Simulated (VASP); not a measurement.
# KMnAs: input slips in a magnetic run and what they do, part 2 of 2

Some runs on the magnet KMnAs get a fault in the input on purpose. Which of them show, and how? The starting structure is a computed structure from the Materials Project. The reference starts from ferromagnetic moments.

VASP 6.6.1.

Results so far: reference 3.66 μB on Mn; spin polarisation switched off 0.00 μB on Mn.

## 5. Run with a total moment fixed by a leftover tag

Level of this step: PBEsol, spin-polarised from a ferromagnetic start; plane waves and PAW (As, Mn_pv, K_sv) (VASP).

A slip made on purpose: a total moment fixed by a leftover tag. Against step 2 the input has NUPDOWN = 0 (also changed: NELM).

INCAR

```
SYSTEM = KMnAs
PREC = Accurate
ENCUT = 400
EDIFF = 1E-06
NELM = 60
ISMEAR = 1
SIGMA = 0.1
LREAL = .FALSE.
ALGO = Normal
GGA = PS
NBANDS = 36
ISPIN = 2
MAGMOM = 0 0 4 4 0 0
LMAXMIX = 4
LORBIT = 11
LWAVE = .FALSE.
LCHARG = .FALSE.
KPAR = 4
NUPDOWN = 0
```

POSCAR

```
KMnAs
1.0
    4.3718670000      0.0000000000      0.0000000000
    0.0000000000      4.3718670000      0.0000000000
    0.0000000000      0.0000000000      7.9746310000
As Mn K
2 2 2
Direct
    0.0000000000      0.5000000000      0.8292650000
    0.5000000000      0.0000000000      0.1707350000
    0.0000000000      0.0000000000      0.0000000000
    0.5000000000      0.5000000000      0.0000000000
    0.0000000000      0.5000000000      0.3471420000
    0.5000000000      0.0000000000      0.6528580000
```

KPOINTS

```
Automatic mesh
0
Gamma
6 6 4
0 0 0
```

PAW data sets: As, Mn_pv and K_sv (PBE family, release 64).

Command:

```
mpirun -np 4 vasp_std
```

Output:

```text
[... set-up lines as in an earlier step ...]
 entering main loop
       N       E                     dE             d eps       ncg     rms          rms(c)
DAV:   1     0.438214532969E+03    0.43821E+03   -0.24639E+04  4912   0.120E+03
DAV:   2     0.466762926002E+01   -0.43355E+03   -0.42075E+03  4480   0.374E+02
DAV:   3    -0.294754915491E+02   -0.34143E+02   -0.33461E+02  6232   0.100E+02
DAV:   4    -0.307611984808E+02   -0.12857E+01   -0.12639E+01  5848   0.150E+01
[...]
DAV:  39    -0.311695967930E+02    0.75609E-02   -0.52516E-02  4724   0.767E-01    0.290E-01
DAV:  40    -0.311790163124E+02   -0.94195E-02   -0.30660E-02  4360   0.888E-01    0.143E-01
DAV:  41    -0.311715584051E+02    0.74579E-02   -0.26396E-02  4824   0.528E-01    0.226E-01
 hard stop encountered!  aborting job ...
 [... a notice as in an earlier step ...]

 soft stop encountered!  aborting job ...
   1 F= -.31171558E+02 E0= -.31172725E+02  d E =0.349846E-02  mag=    -0.0004
 deleting file STOPCAR
```

Run time: 7 min. Hardware: 4 MPI ranks of AMD EPYC 7R43, shared host; peak memory 1.4 GiB.

The run was stopped at its time limit.

## 6. Run with starting moments of zero

A slip made on purpose: starting moments of zero. Against step 2 the input has MAGMOM = 0 0 0 0 0 0 (also changed: NELM).

INCAR: that of step 5 with these lines changed.

```diff
@@ -12,3 +12,3 @@
 ISPIN = 2
-MAGMOM = 0 0 4 4 0 0
+MAGMOM = 0 0 0 0 0 0
 LMAXMIX = 4
@@ -18,2 +18 @@
 KPAR = 4
-NUPDOWN = 0
```

POSCAR is that of step 5.

KPOINTS is that of step 5.

Command:

```
mpirun -np 4 vasp_std
```

Output:

```text
[... set-up lines as in an earlier step ...]
 entering main loop
       N       E                     dE             d eps       ncg     rms          rms(c)
DAV:   1     0.433432411135E+03    0.43343E+03   -0.24642E+04  4896   0.120E+03
DAV:   2     0.960408976516E-01   -0.43334E+03   -0.42007E+03  4424   0.374E+02
DAV:   3    -0.343024184192E+02   -0.34398E+02   -0.33780E+02  6264   0.100E+02
DAV:   4    -0.354795710336E+02   -0.11772E+01   -0.11666E+01  5756   0.147E+01
[...]
DAV:  20    -0.311659717040E+02   -0.95548E-04   -0.35682E-05  4376   0.360E-02    0.872E-03
DAV:  21    -0.311659915012E+02   -0.19797E-04   -0.69942E-06  3900   0.200E-02    0.241E-03
DAV:  22    -0.311659913806E+02    0.12062E-06   -0.41526E-07  2780   0.292E-03
   1 F= -.31165991E+02 E0= -.31165598E+02  d E =-.118121E-02  mag=    -0.0000
```

The job ended after 3.8 min (4 MPI ranks; peak memory 1.4 GiB).

From OUTCAR (step 6):

```text
  Total      -11.9389602    -11.9389602     -7.5317887      0.0000000     -0.0000000      0.0000000
  in kB     -125.4967874   -125.4967874    -79.1706536      0.0000000     -0.0000000      0.0000000
  external PRESSURE =    -110.0547428 kB  Pullay stress =       0.0000000 kB

 POSITION                                       TOTAL-FORCE (eV/Angst)
 -----------------------------------------------------------------------------------
      0.00000      2.18593      6.61308        -0.000000      0.000000      1.759273
      2.18593      0.00000      1.36155        -0.000000     -0.000000     -1.759273
      0.00000      0.00000      0.00000        -0.000000     -0.000000      0.000000
      2.18593      2.18593      0.00000         0.000000      0.000000      0.000000
      0.00000      2.18593      2.76833        -0.000000      0.000000     -0.336443
      2.18593      0.00000      5.20630         0.000000      0.000000      0.336443
 -----------------------------------------------------------------------------------
    total drift:                                0.000000      0.000000     -0.000000

  FREE ENERGIE OF THE ION-ELECTRON SYSTEM (eV)
  ---------------------------------------------------
  free  energy   TOTEN  =       -31.1659913806 eV

  energy  without entropy=      -31.1648101724  energy(sigma->0) =      -31.16559764

 magnetization (x)
# of ion       s       p       d       tot
------------------------------------------
    1        0.000   0.000   0.000   0.000
    2        0.000   0.000   0.000   0.000
    3        0.000   0.000   0.000   0.000
    4        0.000   0.000   0.000   0.000
    5        0.000   0.000   0.000   0.000
    6        0.000   0.000   0.000   0.000
--------------------------------------------------
tot          0.000   0.000   0.000   0.000

[... 2 parts as in an earlier step ...]

[... 1 further part left out ...]
[key lines of the parts left out:]
E-fermi :   3.0690
```

Starting moments of zero: the moments inside the Mn spheres have a mean size of 0.00 μB, and the cell carries 0.00 μB, with no gap.

## 7. All runs side by side

```
                                   run            ended  mean size of the moment on Mn (μB)  cell (μB)  gap on the mesh (eV)  core minutes
                             reference        converged                                3.66       8.04                  none          11.8
              too few electronic steps    not converged                                   -          -                     -          4.33
        spin polarisation switched off        converged                                 0.0          -                  none          6.13
a total moment fixed by a leftover tag  cut off by time                                   -          -                     -          27.9
              starting moments of zero        converged                                 0.0        0.0                  none          15.0
```

Core minutes are wall time times ranks of the run shown, on a shared host.

## 8. Results

```json
{"mean size of the moment on Mn, reference": "3.66 μB", "mean size of the moment on Mn, spin polarisation switched off": "0.00 μB", "mean size of the moment on Mn, starting moments of zero": "0.00 μB", "run with too few electronic steps": "not converged", "run with a total moment fixed by a leftover tag": "cut off by time"}
```

**Reading.** The run with too few electronic steps didn't converge. The run with a total moment fixed by a leftover tag was cut off by time, so it gives no result to compare. Finished, but with signs in the output that stand out against the reference: spin polarisation switched off, with the Mn moment changed from 3.66 to 0.00 μB and the energy by +288 meV an atom (signs: no moments, where the reference has up to 3.66 μB, a stress of up to 12.5 GPa and forces of up to 1.76 eV/Å); starting moments of zero, with the Mn moment changed from 3.66 to 0.00 μB and the energy by +288 meV an atom (signs: no moments, where the reference has up to 3.66 μB, a stress of up to 12.5 GPa and forces of up to 1.76 eV/Å). Further runs on this material are not shown.

[Lines on the potential files, build, host, timing and source positions are cut from VASP's logs without a mark.]

[Logs are printed without paths, hosts, clocks, repeated set-up lines and the standing remarks that a program may print on its own settings, such as how far it seeks lower states.]

[Hosts, paths, dates, database ids (printed as entryN), source tags and the programs' standing remarks are cut or masked in the printed files.]
